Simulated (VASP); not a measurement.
# La3InN (Pm-3m) in VASP: a series of runs

La3InN is run at these levels: LDA; tasks: single point, relaxation of cell and atoms.

All numbers are computed with VASP 6.6.1; they aren't measurements. Logs are shortened: lines on timing, memory, paths and dates and some standing lists are left out, and cuts for length are marked.

### Step 1. The cell of the first run

It takes space group Pm-3m (No. 221, cubic). Conventional cell: a = 5.020 Å, b = 5.020 Å, c = 5.020 Å, α = 90.00°, β = 90.00°, γ = 90.00°. La (site symmetry 4/mmm) has 2 N at 2.51 Å within 3.3 Å. Within 4.7 Å of In (site symmetry m-3m) lie 12 La at 3.55 Å and 8 N at 4.35 Å. Within 3.3 Å of N (site symmetry m-3m) lie 6 La at 2.51 Å.

### Step 2. Single point, LDA

INCAR

```
ALGO     = Normal         # electronic algorithm
EDIFF    = 1E-7           # SCF threshold, eV
ENCUT    = 520            # plane-wave cutoff, eV
ISIF     = 2              # what is computed and relaxed
ISMEAR   = -1             # smearing method
LASPH    = True           # aspherical terms in the spheres
LCHARG   = False          # write CHGCAR
LREAL    = False          # projectors in reciprocal space
LWAVE    = False          # write WAVECAR
NBANDS   = 34             # bands
NELM     = 60             # most SCF steps
PREC     = Accurate       # precision mode
SIGMA    = 0.1            # smearing width, eV
```

KPOINTS

```
k-points
0
Gamma
  4 4 4
```

POSCAR

```
La3InN
1.0
    5.0203039665      0.0000000000      0.0000000000
    0.0000000000      5.0203039665      0.0000000000
    0.0000000000      0.0000000000      5.0203039665
La In N
3 1 1
Direct
    0.5000000000      0.5000000000      0.0000000000
    0.0000000000      0.5000000000      0.5000000000
    0.5000000000      0.0000000000      0.5000000000
    0.0000000000      0.0000000000      0.0000000000
    0.5000000000      0.5000000000      0.5000000000
```

Potentials or basis: VASP PAW LDA potentials, release 64 (La, In_d, N).

Run with:

```
$ cat potpaw_LDA.64/La/POTCAR potpaw_LDA.64/In_d/POTCAR potpaw_LDA.64/N/POTCAR > POTCAR
$ mpirun -np 1 vasp_std > vasp.out
```

OUTCAR:

```text
EDIFF = 1E-7
   ENCUT = 520
   ISIF = 2
   ISMEAR = -1
   LASPH = True
   LREAL = False
   NELM = 60
   PREC = Accurate

 ion  position               nearest neighbor table
   1  0.500  0.500  0.000-   5 2.51   5 2.51   4 3.55   2 3.55   2 3.55   3 3.55   3 3.55   3 3.55
                             4 3.55   3 3.55   2 3.55   4 3.55   2 3.55   4 3.55
   2  0.000  0.500  0.500-   5 2.51   5 2.51   4 3.55   1 3.55   1 3.55   4 3.55   3 3.55   4 3.55
                             4 3.55   1 3.55   3 3.55   3 3.55   1 3.55   3 3.55
   3  0.500  0.000  0.500-   5 2.51   5 2.51   4 3.55   1 3.55   1 3.55   4 3.55   1 3.55   2 3.55
                             2 3.55   1 3.55   2 3.55   4 3.55   4 3.55   2 3.55
   4  0.000  0.000  0.000-   1 3.55   2 3.55   3 3.55   2 3.55   3 3.55   1 3.55   2 3.55   2 3.55
                             1 3.55   3 3.55   3 3.55   1 3.55
   5  0.500  0.500  0.500-   1 2.51   2 2.51   3 2.51   1 2.51   3 2.51   2 2.51

  LATTYP: Found a simple cubic cell.
 ALAT       =     5.0203039665

  Lattice vectors:

 A1 = (   5.0203039665,   0.0000000000,   0.0000000000)
 A2 = (   0.0000000000,   5.0203039665,   0.0000000000)
 A3 = (   0.0000000000,   0.0000000000,   5.0203039665)

Analysis of symmetry for initial positions (statically):
=====================================================================
 Subroutine PRICEL returns:
 Original cell was already a primitive cell.

 Routine SETGRP: Setting up the symmetry group for a
 simple cubic supercell.

 Subroutine GETGRP returns: Found 48 space group operations
 (whereof 48 operations were pure point group operations)
 out of a pool of 48 trial point group operations.

The static configuration has the point symmetry O_h .

Analysis of symmetry for dynamics (positions and initial velocities):
=====================================================================
 Subroutine PRICEL returns:
 Original cell was already a primitive cell.

 Routine SETGRP: Setting up the symmetry group for a
 simple cubic supercell.

 Subroutine GETGRP returns: Found 48 space group operations
 (whereof 48 operations were pure point group operations)
 out of a pool of 48 trial point group operations.

The dynamic configuration has the point symmetry O_h .

 Subroutine INISYM returns: Found 48 space group operations
 (whereof 48 operations are pure point group operations),
 and found     1 'primitive' translations

----------------------------------------------------------------------------------------

                                     Primitive cell

  volume of cell :     126.5290

  direct lattice vectors                    reciprocal lattice vectors
     5.020303967  0.000000000  0.000000000     0.199191126  0.000000000  0.000000000
     0.000000000  5.020303967  0.000000000     0.000000000  0.199191126  0.000000000
     0.000000000  0.000000000  5.020303967     0.000000000  0.000000000  0.199191126

  length of vectors
     5.020303967  5.020303967  5.020303967     0.199191126  0.199191126  0.199191126

  position of ions in fractional coordinates (direct lattice)
     0.500000000  0.500000000  0.000000000
     0.000000000  0.500000000  0.500000000
     0.500000000  0.000000000  0.500000000
     0.000000000  0.000000000  0.000000000
     0.500000000  0.500000000  0.500000000

  ion indices of the primitive-cell ions
   primitive index   ion index
                 1           1
                 2           2
                 3           3
                 4           4
                 5           5

----------------------------------------------------------------------------------------

 KPOINTS: k-points

Automatic generation of k-mesh.
 Grid dimensions read from file:
 generate k-points for:    4    4    4

 Generating k-lattice:

  Cartesian coordinates                     Fractional coordinates (reciprocal lattice)
     0.049797782  0.000000000  0.000000000     0.250000000  0.000000000  0.000000000
     0.000000000  0.049797782  0.000000000     0.000000000  0.250000000  0.000000000
     0.000000000  0.000000000  0.049797782     0.000000000  0.000000000  0.250000000

  Length of vectors
     0.049797782  0.049797782  0.049797782

  Shift w.r.t. Gamma in fractional coordinates (k-lattice)
     0.000000000  0.000000000  0.000000000

 Subroutine IBZKPT returns following result:
 ===========================================

 Found     10 irreducible k-points:

 Following reciprocal coordinates:
            Coordinates               Weight
  0.000000  0.000000  0.000000      1.000000
  0.250000  0.000000  0.000000      6.000000
  0.500000  0.000000  0.000000      3.000000
  0.250000  0.250000  0.000000     12.000000
  0.500000  0.250000  0.000000     12.000000
  0.500000  0.500000  0.000000      3.000000
  0.250000  0.250000  0.250000      8.000000
  0.500000  0.250000  0.250000     12.000000
  0.500000  0.500000  0.250000      6.000000
  0.500000  0.500000  0.500000      1.000000
   k-points           NKPTS =     10   k-points in BZ     NKDIM =     10   number of bands    NBANDS=     34
   number of dos      NEDOS =    301   number of ions     NIONS =      5
   total plane-waves  NPLWV =  64000
   dimension x,y,z NGX =    40 NGY =   40 NGZ =   40
   dimension x,y,z NGXF=    80 NGYF=   80 NGZF=   80
   ions per type =               3   1   1
   NGX,Y,Z   is equivalent  to a cutoff of  13.25, 13.25, 13.25 a.u.
   NGXF,Y,Z  is equivalent  to a cutoff of  26.49, 26.49, 26.49 a.u.
 SYSTEM =  unknown system
   PREC   = accura    normal or accurate (medium, high low for compatibility)
   ISTART =      0    job   : 0-new  1-cont  2-samecut
   ICHARG =      2    charge: 1-file 2-atom 10-const
   ISPIN  =      1    spin polarized calculation?
   LNONCOLLINEAR =      F non collinear calculations
   LSORBIT =      F    spin-orbit coupling
   LASPH  =      T    aspherical Exc in radial PAW
   ENCUT  =  520.0 eV  38.22 Ry    6.18 a.u.   9.33  9.33  9.33*2*pi/ulx,y,z
   NELM   =     60;   NELMIN=  2; NELMDL= -5     # of ELM steps
   EDIFF  = 0.1E-06   stopping-criterion for ELM
   LREAL  =      F    real-space projection
   EDIFFG = 0.1E-05   stopping-criterion for IOM
   NSW    =      0    number of steps for IOM
   IBRION =     -1    ionic relax: 0-MD 1-quasi-New 2-CG
   NFREE  =      0    steps in history (QN), initial steepest desc. (CG)
   ISIF   =      2    stress and relaxation
   ISYM   =      2    0-nonsym 1-usesym 2-fastsym
   POTIM  = 0.5000    time-step for ionic-motion
   TEBEG  =    0.0;   TEEND  =   0.0 temperature during run
   PSTRESS=    0.0 pullay stress
   NELECT =      51.0000    total number of electrons
   NUPDOWN=      -1.0000    fix difference up-down
   EMIN   =  10.00;   EMAX   =-10.00  energy-range for DOS
   EFERMI =   0.00;   METHOD = LEGACY
   ISMEAR =    -1;   SIGMA  =   0.10  broadening in eV -4-tet -1-fermi 0-gaus
   EFERMI_NEDOS =   21; number of points for ismear=-14 and -15
   IALGO  =     38    algorithm
   IMIX   =      4    mixing-type and parameters
     AMIX     =   0.40;   BMIX     =  1.00
     AMIX_MAG =   1.60;   BMIX_MAG =  1.00
  volume/ion in A,a.u.               =      25.31       170.77
  Fermi-wavevector in a.u.,A,eV,Ry     =   1.209302  2.285250 19.897324  1.462412
  Thomas-Fermi vector in A             =   2.344884
   LORBIT       =      0    0 simple, 1 ext, 2 COOP (PROOUT), +10 PAW based schemes
   GGA     = CA    functional components
   LHFCALC =     F    Hartree Fock is set to
   AEXX    =    0.0000 exact exchange contribution
   IVDW    =     0    specifies the selected vdW correction
   LEPSILON=     F    determine dielectric tensor
   LRPA    =     F    only Hartree local field effects (RPA)
 non-spin polarized calculation
  energy-cutoff  :      520.00
  volume of cell :      126.53
 maximum number of plane-waves:      3448
 NGX is ok and might be reduce to    40
   NGX = 19   NGY = 19   NGZ = 19

 number of electron      51.0000010 magnetization

 Free energy of the ion-electron system (eV)
  ---------------------------------------------------
  ext. energy  EPLUGINS =         0.00000000
  ---------------------------------------------------
  free energy    TOTEN  =       -33.80230925 eV

  energy without entropy =      -33.69380972  energy(sigma->0) =      -33.74805949

 E-fermi :   8.6186     XC(G=0): -10.5834

 val. band max:        8.5848929246   @ k =   0.2500   0.2500   0.0000
 cond. band min:       8.7623911924   @ k =   0.5000   0.2500   0.0000
 fundamental gap:      0.1774982678
 Fermi energy:         8.6186459643

 k-point     1 :       0.0000    0.0000    0.0000
  band No.  band energies     occupation
      1     -23.8414      2.00000
      2     -23.4415      2.00000
      3     -23.4415      2.00000
      4      -8.3495      2.00000
      5      -8.3495      2.00000
      6      -8.3495      2.00000
[... 26 lines left out ...]
     33      10.7602      0.00000
     34      10.7607      0.00000

 k-point     2 :       0.2500    0.0000    0.0000
  band No.  band energies     occupation
      1     -23.7917      2.00000
      2     -23.4927      2.00000
      3     -23.4407      2.00000
      4      -8.3443      2.00000
      5      -8.2450      2.00000
      6      -8.2450      2.00000
[... 26 lines left out ...]
     33      10.7191      0.00000
     34      10.7207      0.00000

 k-point     3 :       0.5000    0.0000    0.0000
  band No.  band energies     occupation
      1     -23.7114      2.00000
      2     -23.5744      2.00000
      3     -23.4398      2.00000
      4      -8.3071      2.00000
      5      -8.1050      2.00000
      6      -8.1050      2.00000
[... 26 lines left out ...]
     33      10.3543      0.00000
     34      10.4596      0.00000

 k-point     4 :       0.2500    0.2500    0.0000
  band No.  band energies     occupation
      1     -23.7468      2.00000
      2     -23.5075      2.00000
      3     -23.4698      2.00000
      4      -8.7358      2.00000
      5      -8.1303      2.00000
      6      -7.8504      2.00000
[... 26 lines left out ...]
     33      10.7081      0.00000
     34      10.7134      0.00000

 k-point     5 :       0.5000    0.2500    0.0000
  band No.  band energies     occupation
      1     -23.6710      2.00000
      2     -23.5731      2.00000
      3     -23.4789      2.00000
      4      -8.9217      2.00000
      5      -7.9677      2.00000
      6      -7.9654      2.00000
[... 26 lines left out ...]
     33      10.6350      0.00000
     34      10.6720      0.00000

 k-point     6 :       0.5000    0.5000    0.0000
  band No.  band energies     occupation
      1     -23.5769      2.00000
      2     -23.5718      2.00000
      3     -23.5718      2.00000
      4      -9.2128      2.00000
      5      -8.1447      2.00000
      6      -7.6932      2.00000
[... 26 lines left out ...]
     33      10.5135      0.00000
     34      10.5322      0.00000

 k-point     7 :       0.2500    0.2500    0.2500
  band No.  band energies     occupation
      1     -23.7085      2.00000
      2     -23.5065      2.00000
      3     -23.5065      2.00000
      4      -9.1260      2.00000
      5      -7.8676      2.00000
      6      -7.8676      2.00000
[... 26 lines left out ...]
     33      10.6766      0.00000
     34      10.7063      0.00000

 k-point     8 :       0.5000    0.2500    0.2500
  band No.  band energies     occupation
      1     -23.6414      2.00000
      2     -23.5719      2.00000
      3     -23.5054      2.00000
      4      -9.3640      2.00000
      5      -7.9882      2.00000
      6      -7.9005      2.00000
[... 26 lines left out ...]
     33      10.6684      0.00000
     34      10.6732      0.00000

 k-point     9 :       0.5000    0.5000    0.2500
  band No.  band energies     occupation
      1     -23.5732      2.00000
      2     -23.5706      2.00000
      3     -23.5706      2.00000
      4      -9.6454      2.00000
      5      -8.1288      2.00000
      6      -7.9324      2.00000
[... 26 lines left out ...]
     33      10.6413      0.00000
     34      10.6480      0.00000

 k-point    10 :       0.5000    0.5000    0.5000
  band No.  band energies     occupation
      1     -23.5694      2.00000
      2     -23.5694      2.00000
      3     -23.5694      2.00000
      4      -9.9396      2.00000
      5      -8.1128      2.00000
      6      -8.1128      2.00000
[... 26 lines left out ...]
     33      10.3465      0.00000
     34      10.3510      0.00000

------------------------ aborting loop because EDIFF is reached ----------------------------------------

  FORCE on cell =-STRESS in cart. coord.  units (eV):
  Direction    XX          YY          ZZ          XY          YZ          ZX
  --------------------------------------------------------------------------------------
  -------------------------------------------------------------------------------------
  Total       -0.0074765     -0.0074765     -0.0074765     -0.0000000      0.0000000     -0.0000000
  in kB       -0.0946708     -0.0946708     -0.0946708     -0.0000000      0.0000000     -0.0000000
  external PRESSURE =      -0.0946708 kB  Pullay stress =       0.0000000 kB

 VOLUME and BASIS-vectors are now :
 -----------------------------------------------------------------------------
  energy-cutoff  :      520.00
  volume of cell :      126.53
      direct lattice vectors                 reciprocal lattice vectors
     5.020303967  0.000000000  0.000000000     0.199191126  0.000000000  0.000000000
     0.000000000  5.020303967  0.000000000     0.000000000  0.199191126  0.000000000
     0.000000000  0.000000000  5.020303967     0.000000000  0.000000000  0.199191126

 POSITION                                       TOTAL-FORCE (eV/Angst)
 -----------------------------------------------------------------------------------
      2.51015      2.51015      0.00000         0.000000      0.000000      0.000000
      0.00000      2.51015      2.51015         0.000000      0.000000      0.000000
      2.51015      0.00000      2.51015         0.000000      0.000000      0.000000
      0.00000      0.00000      0.00000         0.000000      0.000000      0.000000
      2.51015      2.51015      2.51015         0.000000      0.000000      0.000000
 -----------------------------------------------------------------------------------
    total drift:                                0.000000      0.000000     -0.000000

  FREE ENERGIE OF THE ION-ELECTRON SYSTEM (eV)
  ---------------------------------------------------
  free  energy   TOTEN  =       -33.8023092527 eV

  energy  without entropy=      -33.6938097227  energy(sigma->0) =      -33.74805949
```

Wall time 59 s (1 thread of Intel Xeon Platinum 8259CL at 2.50GHz (Skylake/Cascade Lake), shared host); peak memory 0.23 GiB.

What came out:

```yaml
Free_energy: -33.8023 eV
Pressure: 0.0 GPa
Band_gap_on_the_k_mesh: zero (an odd number of electrons rules out a gap without spin polarisation)
```

Caveat: spin-orbit coupling is left out, which moves the levels of the heavy elements.

### Step 3. Relaxation of cell and atoms, LDA

This run uses another cell than the first one, of 26.96 Å³/atom.

INCAR

```
  ALGO = Normal
  EDIFF = 1E-6
  EDIFFG = -0.02
  ENCUT = 600
  GGA = CA
  IBRION = 2
  ISIF = 3
  ISMEAR = -1
  LASPH = True
  LCHARG = False
  LREAL = False
  LWAVE = False
  NELM = 60
  NSW = 60
  PREC = Accurate
  SIGMA = 0.1
```

KPOINTS is that of step 2.

Changes to POSCAR since step 2:

```diff
@@ -2,5 +2,5 @@
 1.0
-    5.0203039665      0.0000000000      0.0000000000
-    0.0000000000      5.0203039665      0.0000000000
-    0.0000000000      0.0000000000      5.0203039665
+    5.1275000000      0.0000000000      0.0000000000
+    0.0000000000      5.1275000000      0.0000000000
+    0.0000000000      0.0000000000      5.1275000000
 La In N
```

Potentials or basis: VASP PAW LDA potentials, release 64 (La, In_d, N).

Run with:

```
$ cat potpaw_LDA.64/La/POTCAR potpaw_LDA.64/In_d/POTCAR potpaw_LDA.64/N/POTCAR > POTCAR
$ mpirun -np 1 vasp_std > vasp.out
```

Run time: 2.6 min. Hardware: 1 thread of Intel Xeon Platinum 8259CL at 2.50GHz (Skylake/Cascade Lake), shared host; peak memory 0.26 GiB.

The run converged. Its results:

```
Free energy                           : -33.8045 eV
Relaxed volume                        : 25.31 Å³/atom
Relaxed cell                          : a = 5.020 Å, b = 5.020 Å, c = 5.020 Å, α = 90.00°, β = 90.00°, γ = 90.00°
Space group after relaxing (to 0.1 Å) : Pm-3m (No. 221)
Energy gained by relaxing             : 23.4 meV/atom
Ionic steps                           : 3
Pressure after relaxing               : 0.0 GPa
Band gap on the k mesh                : zero (an odd number of electrons rules out a gap without spin polarisation)
```

The path:
```csv
step,energy change (eV),largest force (eV/Å),pressure (GPa),volume (Å³)
1,0.0000,0.0000,-4.28,134.81
2,-0.0603,0.0000,3.54,121.23
3,-0.1168,0.0000,-0.02,126.54
```

Final structure:
```
La In N
1.0
     5.02050    0.00000    0.00000
     0.00000    5.02050    0.00000
     0.00000    0.00000    5.02050
La In N
3 1 1
Cartesian
  2.5102 2.5102 0.0000
  0.0000 2.5102 2.5102
  2.5102 0.0000 2.5102
  0.0000 0.0000 0.0000
  2.5102 2.5102 2.5102
```

Levels at points of the mesh, in eV from the Fermi level:
| k point | band 22 | band 23 | band 24 | band 25 | band 26 | band 27 | band 28 | band 29 |
| --- | --- | --- | --- | --- | --- | --- | --- | --- |
| (0.00, 0.00, 0.00) | -1.45 | -0.88 | -0.88 | -0.88 | -0.86 | -0.86 | 0.91 | 0.91 |
| (0.50, 0.00, 0.00) | -1.68 | -1.68 | -0.70 | -0.70 | -0.58 | 0.71 | 1.19 | 1.51 |
| (0.50, 0.50, 0.00) | -1.96 | -1.43 | -1.21 | -1.21 | 1.16 | 1.16 | 1.16 | 1.16 |
| (0.50, 0.50, 0.50) | -4.33 | 0.38 | 0.38 | 0.38 | 0.92 | 0.92 | 0.92 | 1.51 |

Caveat: spin-orbit coupling is left out, which moves the levels of the heavy elements. LDA usually gives volumes a few per cent too small.

The gap in the log of VASP goes by the Fermi energy; the results here count the filled bands.